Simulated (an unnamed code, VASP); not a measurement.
**TaC: VASP beside the unnamed code**

One calculation is typed for both programs; each brings its own data sets. How far apart do they land? The cell is taken from a series of runs on this material, whose earlier steps may have relaxed, scaled, displaced or heated it; both programs get it as it stands.

Main program and level: unnamed code; plane waves, with VASP 6.6.1 beside it; PBEsol.

## Step 1: The starting structure

Symmetry: Fm-3m, No. 225, cubic system. The conventional cell has a = 4.440 Å, b = 4.440 Å, c = 4.440 Å, α = 90.00°, β = 90.00°, γ = 90.00°. Nearest to Ta lie 6 C at 2.22 Å. C has 6 Ta at 2.22 Å nearest. Farther neighbours are not listed.

As a file:

```cif
data_structure
_symmetry_space_group_name_H-M 'Fm-3m'
_symmetry_Int_Tables_number 225
_cell_length_a 4.4405
_cell_length_b 4.4405
_cell_length_c 4.4405
_cell_angle_alpha 90.000
_cell_angle_beta 90.000
_cell_angle_gamma 90.000
_cell_volume 87.56
loop_
_atom_site_label
_atom_site_type_symbol
_atom_site_symmetry_multiplicity
_atom_site_Wyckoff_symbol
_atom_site_fract_x
_atom_site_fract_y
_atom_site_fract_z
_atom_site_occupancy
Ta1 Ta 4 a 0.00000 0.00000 0.00000 1
C1 C 4 b 0.50000 0.00000 0.00000 1
```

## Step 2: VASP: elastic constants, PBEsol

Elastic constants are differences of stresses under small strains, so they test the stress and the mesh.

Lines of VASP's logs that name or quote its potential files are left out.

The input, INCAR:

```
SYSTEM = TaC
PREC = Accurate
ENCUT = 600
EDIFF = 1E-08
NELM = 120
ISMEAR = -1
SIGMA = 0.15
LREAL = .FALSE.
ALGO = Normal
GGA = PS
NBANDS = 13
LASPH = .TRUE.
LORBIT = 11
LWAVE = .FALSE.
LCHARG = .FALSE.
ISIF = 3
IBRION = 6
NFREE = 2
POTIM = 0.015
NSW = 1
GGA_COMPAT = .FALSE.
KPAR = 2
```

The input, POSCAR:

```
TaC
1.0
    0.0000000000      2.2202478293      2.2202478293
    2.2202478293      0.0000000000      2.2202478293
    2.2202478293      2.2202478293      0.0000000000
Ta C
1 1
Direct
    0.0000000000      0.0000000000      0.0000000000
    0.5000000000      0.5000000000      0.5000000000
```

The input, KPOINTS:

```
Automatic mesh
0
Gamma
20 20 20
0 0 0
```

The projector-augmented-wave data sets are Ta_pv and C (PBE family, release 64).

On the command line:

```console
$ mpirun -np 2 vasp_std
```

Numbers of over 12 decimals in the logs are rounded to 6 here.

The program printed:

```text
[banner, memory and clock lines left out]
running    2 mpi-ranks, on    1 nodes
 distrk:  each k-point on    1 cores,    2 groups
 distr:  one band on    1 cores,    1 groups

 POSCAR found type information on POSCAR TaC
 POSCAR found :  2 types and       2 ions
|                                                                             |
|               ----> ADVICE to this user running VASP <----                  |
|                                                                             |
|     You enforced a specific xc type in the INCAR file but a different       |
|     [... a line on the potential file left out ...]
|     I HOPE YOU KNOW WHAT YOU ARE DOING!                                     |
|                                                                             |

 LDA part: xc-table for (Slater+PW92), standard interpolation
 POSCAR, INCAR and KPOINTS ok, starting setup
 FFT: planning ... GRIDC
 FFT: planning ... GRID_SOFT
 FFT: planning ... GRID
 WAVECAR not read
 entering main loop
       N       E                     dE             d eps       ncg     rms          rms(c)
DAV:   1     0.867280871256E+02    0.86728E+02   -0.87306E+03  6672   0.126E+03
DAV:   2    -0.236610069836E+02   -0.11039E+03   -0.10527E+03  8136   0.317E+02
DAV:   3    -0.267705524915E+02   -0.31095E+01   -0.30723E+01  8110   0.469E+01
DAV:   4    -0.267940784683E+02   -0.23526E-01   -0.23510E-01  7426   0.431E+00
DAV:   5    -0.267942296971E+02   -0.15123E-03   -0.15122E-03  8034   0.324E-01    0.252E+01
DAV:   6    -0.236209503398E+02    0.31733E+01   -0.83370E+00  7719   0.260E+01    0.950E+00
DAV:   7    -0.235798067644E+02    0.41144E-01   -0.39244E-01  7726   0.495E+00    0.609E+00
DAV:   8    -0.235509876470E+02    0.28819E-01   -0.10360E-01  7881   0.243E+00    0.111E+00
DAV:   9    -0.235461782824E+02    0.48094E-02   -0.13501E-02  7741   0.738E-01    0.121E-01
DAV:  10    -0.235461377969E+02    0.40485E-04   -0.75250E-04  8350   0.334E-01    0.424E-02
DAV:  11    -0.235460940517E+02    0.43745E-04   -0.75720E-05  7866   0.856E-02    0.991E-03
DAV:  12    -0.235460938674E+02    0.18426E-06   -0.11058E-05  8001   0.285E-02    0.400E-03
DAV:  13    -0.235460933989E+02    0.46847E-06   -0.35582E-07  8116   0.554E-03    0.349E-03
DAV:  14    -0.235460933799E+02    0.19086E-07   -0.93879E-08  7961   0.233E-03    0.410E-04
DAV:  15    -0.235460933846E+02   -0.47710E-08   -0.32878E-09  3648   0.491E-04
   1 F= -.23546093E+02 E0= -.23523189E+02  d E =-.458082E-01
[... from here on, the cycles between the ionic steps are left out ...]
   2 F= -.23536285E+02 E0= -.23512987E+02  d E =-.465970E-01
   8 F= -.23543276E+02 E0= -.23520353E+02  d E =-.458447E-01
   9 F= -.23543276E+02 E0= -.23520353E+02  d E =-.458446E-01
  10 F= -.23543276E+02 E0= -.23520353E+02  d E =-.458446E-01
  11 F= -.23543276E+02 E0= -.23520353E+02  d E =-.458447E-01
  12 F= -.23543275E+02 E0= -.23520353E+02  d E =-.458446E-01
  13 F= -.23543276E+02 E0= -.23520353E+02  d E =-.458446E-01
  14 F= -.23544626E+02 E0= -.23521714E+02  d E =-.458257E-01
  15 F= -.23544626E+02 E0= -.23521714E+02  d E =-.458257E-01
  16 F= -.23544626E+02 E0= -.23521713E+02  d E =-.458257E-01
 Finite differences progress:
  Degree of freedom:   8/  8
  Displacement:        1/  2
  Total:              15/ 16
 bond charge predicted
       N       E                     dE             d eps       ncg     rms          rms(c)
DAV:   1    -0.235462104964E+02   -0.15850E-02   -0.14523E+00 16821   0.802E+00    0.216E-01
DAV:   2    -0.235450994295E+02    0.11111E-02   -0.80895E-03 20186   0.731E-01    0.110E-01
DAV:   3    -0.235446139198E+02    0.48551E-03   -0.12954E-03 18764   0.298E-01    0.227E-02
DAV:   4    -0.235446266260E+02   -0.12706E-04   -0.17160E-04 19821   0.986E-02    0.169E-02
DAV:   5    -0.235446255805E+02    0.10455E-05   -0.30216E-06 20046   0.185E-02    0.400E-03
DAV:   6    -0.235446255082E+02    0.72316E-07   -0.27368E-07 19626   0.554E-03    0.126E-03
DAV:   7    -0.235446255075E+02    0.69394E-09   -0.45914E-08 19031   0.182E-03
  17 F= -.23544626E+02 E0= -.23521713E+02  d E =-.458257E-01
 Finite differences progress:
  Degree of freedom:   8/  8
  Displacement:        2/  2
  Total:              16/ 16
```

OUTCAR, selected parts (step 2):

```text
ion  position               nearest neighbor table
   1  0.000  0.000  0.000-   2 2.22   2 2.22   2 2.22   2 2.22   2 2.22   2 2.22
   2  0.500  0.500  0.500-   1 2.22   1 2.22   1 2.22   1 2.22   1 2.22   1 2.22

  LATTYP: Found a face centered cubic cell.
 ALAT       =     4.4404956586

 Subroutine GETGRP returns: Found 48 space group operations
 (whereof 48 operations were pure point group operations)

The static configuration has the point symmetry O_h .

 Found    256 irreducible k-points:

   k-points           NKPTS =    256   k-points in BZ     NKDIM =    256   number of bands    NBANDS=     13

   dimension x,y,z NGX =    28 NGY =   28 NGZ =   28
   dimension x,y,z NGXF=    56 NGYF=   56 NGZF=   56

   ENCUT  =  600.0 eV  44.10 Ry    6.64 a.u.   6.27  6.27  6.27*2*pi/ulx,y,z

   NELECT =      15.0000    total number of electrons

 k-points in reciprocal lattice and weights: Automatic mesh
   0.00000000  0.00000000  0.00000000       0.000
   0.05000000  0.00000000  0.00000000       0.001
   0.10000000  0.00000000  0.00000000       0.001
   0.15000000  0.00000000  0.00000000       0.001
   0.20000000  0.00000000  0.00000000       0.001
   0.25000000  0.00000000  0.00000000       0.001
   0.30000000  0.00000000  0.00000000       0.001
   0.35000000  0.00000000  0.00000000       0.001
   0.40000000  0.00000000  0.00000000       0.001
[...]
-0.30000000  0.50000000  0.20000000       0.002
  -0.25000000  0.50000000  0.25000000       0.001

 average (electrostatic) potential at core
       1 -34.8744       2 -46.8232

 E-fermi :   8.3387

 k-point     1 :       0.0000    0.0000    0.0000
  band No.  band energies     occupation
    ...
      6       6.9529      1.99981
      7       6.9654      1.99979
      8       7.8761      1.91248
      9       7.9088      1.89232
     10       7.9088      1.89232
     11       8.9927      0.02524
     12       9.0142      0.02190
     13      15.0643      0.00000

 k-point     2 :       0.0500    0.0000    0.0000
  band No.  band energies     occupation
    ...
      6       6.8257      1.99992
      7       6.8417      1.99991
      8       7.5434      1.99009
      9       7.5577      1.98910
     10       8.1546      1.54674
     11       9.6141      0.00041
     12       9.6257      0.00038
     13      15.2043      0.00000

 k-point     3 :       0.1000    0.0000    0.0000
  band No.  band energies     occupation
    ...
      5       5.7688      2.00000
      6       6.2277      2.00000
      7       6.2377      2.00000
      8       7.5264      1.99114
      9       7.5319      1.99082
     10       8.5095      0.48527
     11      10.6628      0.00000
     12      10.6698      0.00000
     13      15.5879      0.00000

  Total        0.1209053      0.1050946      0.1050946      0.0000000      0.0000000     -0.0000000
  in kB        8.8495599      7.6923053      7.6923053      0.0000000      0.0000000     -0.0000000
  external PRESSURE =       8.0780568 kB  Pullay stress =       0.0000000 kB

  energy-cutoff  :      600.00
  volume of cell :       21.89
      direct lattice vectors                 reciprocal lattice vectors
     0.000000000  2.220247829  2.220247829    -0.225200085  0.225200085  0.225200085
     2.220247829  0.000000000  2.220247829     0.225200085 -0.225200085  0.225200085
     2.220247829  2.220247829  0.000000000     0.225200085  0.225200085 -0.225200085

 POSITION                                       TOTAL-FORCE (eV/Angst)
 -----------------------------------------------------------------------------------
      0.00000      0.00000      0.00000        -0.195646      0.000000      0.000000
      2.20525      2.22025      2.22025         0.195646      0.000000      0.000000
 -----------------------------------------------------------------------------------
    total drift:                               -0.000044      0.000000      0.000000

  FREE ENERGIE OF THE ION-ELECTRON SYSTEM (eV)
  ---------------------------------------------------
  free  energy   TOTEN  =       -23.5446255075 eV

  energy  without entropy=      -23.4987998216  energy(sigma->0) =      -23.52171266

  SYMMETRIZED ELASTIC MODULI (kBar)
 Direction    XX          YY          ZZ          XY          YZ          ZX
 --------------------------------------------------------------------------------
 XX        7833.9282   1285.4040   1285.4040      0.0000      0.0000      0.0000
 YY        1285.4040   7833.9282   1285.4040      0.0000     -0.0000     -0.0000
 ZZ        1285.4040   1285.4040   7833.9282      0.0000     -0.0000     -0.0000
 XY           0.0000      0.0000      0.0000   1835.2930     -0.0000      0.0000
 YZ           0.0000     -0.0000     -0.0000     -0.0000   1835.2930      0.0000
 ZX           0.0000     -0.0000     -0.0000      0.0000      0.0000   1835.2930
 --------------------------------------------------------------------------------

 Eigenvectors and eigenvalues of the dynamical matrix
 ----------------------------------------------------

   1 f  =   16.823699 THz   105.706421 2PiTHz  561.178208 cm-1    69.577199 meV
             X         Y         Z           dx          dy          dz
      0.000000  0.000000  0.000000     0.249489    0.000000    0.000000
      2.220248  2.220248  2.220248    -0.968378    0.000000    0.000000

   2 f  =   16.823699 THz   105.706421 2PiTHz  561.178208 cm-1    69.577199 meV
             X         Y         Z           dx          dy          dz
      0.000000  0.000000  0.000000     0.000000   -0.249489    0.000000
      2.220248  2.220248  2.220248     0.000000    0.968378    0.000000

   3 f  =   16.823699 THz   105.706421 2PiTHz  561.178208 cm-1    69.577199 meV
             X         Y         Z           dx          dy          dz
      0.000000  0.000000  0.000000     0.000000    0.000000   -0.249489
      2.220248  2.220248  2.220248     0.000000   -0.000000    0.968378

   4 f/i=    0.000058 THz     0.000365 2PiTHz    0.001940 cm-1     0.000241 meV
             X         Y         Z           dx          dy          dz
      0.000000  0.000000  0.000000     0.856628   -0.445202   -0.075761
      2.220248  2.220248  2.220248     0.220698   -0.114700   -0.019519

   5 f/i=    0.000058 THz     0.000365 2PiTHz    0.001940 cm-1     0.000241 meV
             X         Y         Z           dx          dy          dz
      0.000000  0.000000  0.000000    -0.451516   -0.841169   -0.162242
      2.220248  2.220248  2.220248    -0.116327   -0.216715   -0.041799

   6 f/i=    0.000058 THz     0.000365 2PiTHz    0.001940 cm-1     0.000241 meV
             X         Y         Z           dx          dy          dz
      0.000000  0.000000  0.000000     0.008780    0.178844   -0.951679
      2.220248  2.220248  2.220248     0.002262    0.046077   -0.245187

 ELASTIC MODULI CONTR FROM IONIC RELAXATION (kBar)
 Direction    XX          YY          ZZ          XY          YZ          ZX
 --------------------------------------------------------------------------------
 XX           0.0000      0.0000      0.0000      0.0000      0.0000      0.0000
 YY           0.0000      0.0000      0.0000      0.0000      0.0000      0.0000
 ZZ           0.0000      0.0000      0.0000      0.0000      0.0000      0.0000
 XY           0.0000      0.0000      0.0000      0.0000      0.0000      0.0000
 YZ           0.0000      0.0000      0.0000      0.0000      0.0000      0.0000
 ZX           0.0000      0.0000      0.0000      0.0000      0.0000      0.0000
 --------------------------------------------------------------------------------

 TOTAL ELASTIC MODULI (kBar)
 Direction    XX          YY          ZZ          XY          YZ          ZX
 --------------------------------------------------------------------------------
 XX        7833.9282   1285.4040   1285.4040      0.0000      0.0000      0.0000
 YY        1285.4040   7833.9282   1285.4040      0.0000     -0.0000     -0.0000
 ZZ        1285.4040   1285.4040   7833.9282      0.0000     -0.0000     -0.0000
 XY           0.0000      0.0000      0.0000   1835.2930     -0.0000      0.0000
 YZ           0.0000     -0.0000     -0.0000     -0.0000   1835.2930      0.0000
 ZX           0.0000     -0.0000     -0.0000      0.0000      0.0000   1835.2930
 --------------------------------------------------------------------------------

 total charge
# of ion       s       p       d       tot
------------------------------------------
    1        0.304   6.281   2.415   9.000
    2        0.859   1.580   0.000   2.439
--------------------------------------------------
tot          1.163   7.861   2.415  11.439

[... 3 further parts left out ...]
```

CONTCAR:

```
TaC
   1.00000000000000
     0.0000000000000000    2.2202478292999999    2.2202478292999999
     2.2202478292999999    0.0000000000000000    2.2202478292999999
     2.2202478292999999    2.2202478292999999    0.0000000000000000
  Ta              C
     1     1
Direct
     0.0000000000000000    0.0000000000000000    0.0000000000000000
     0.5033780012758147    0.4966219987241854    0.4966219987241853
```

This run has no spin polarisation. Its electron count is odd, so without a moment it is a metal by construction.

Levels, forces or a CONTCAR printed for this step are those of its last displaced cell, not of the structure at rest.

(Part 1 of 2 ends here.)

[Lines on the potential files, build, host, timing and source positions are cut from VASP's logs without a mark.]

[Logs are printed without paths, hosts, clocks, repeated set-up lines and the standing remarks that a program may print on its own settings, such as how far it seeks lower states.]

[Hosts, paths, dates, database ids (printed as entryN), source tags and the programs' standing remarks are cut or masked in the printed files.]

[VASP runs that did not converge can be left out without a line of their own.]
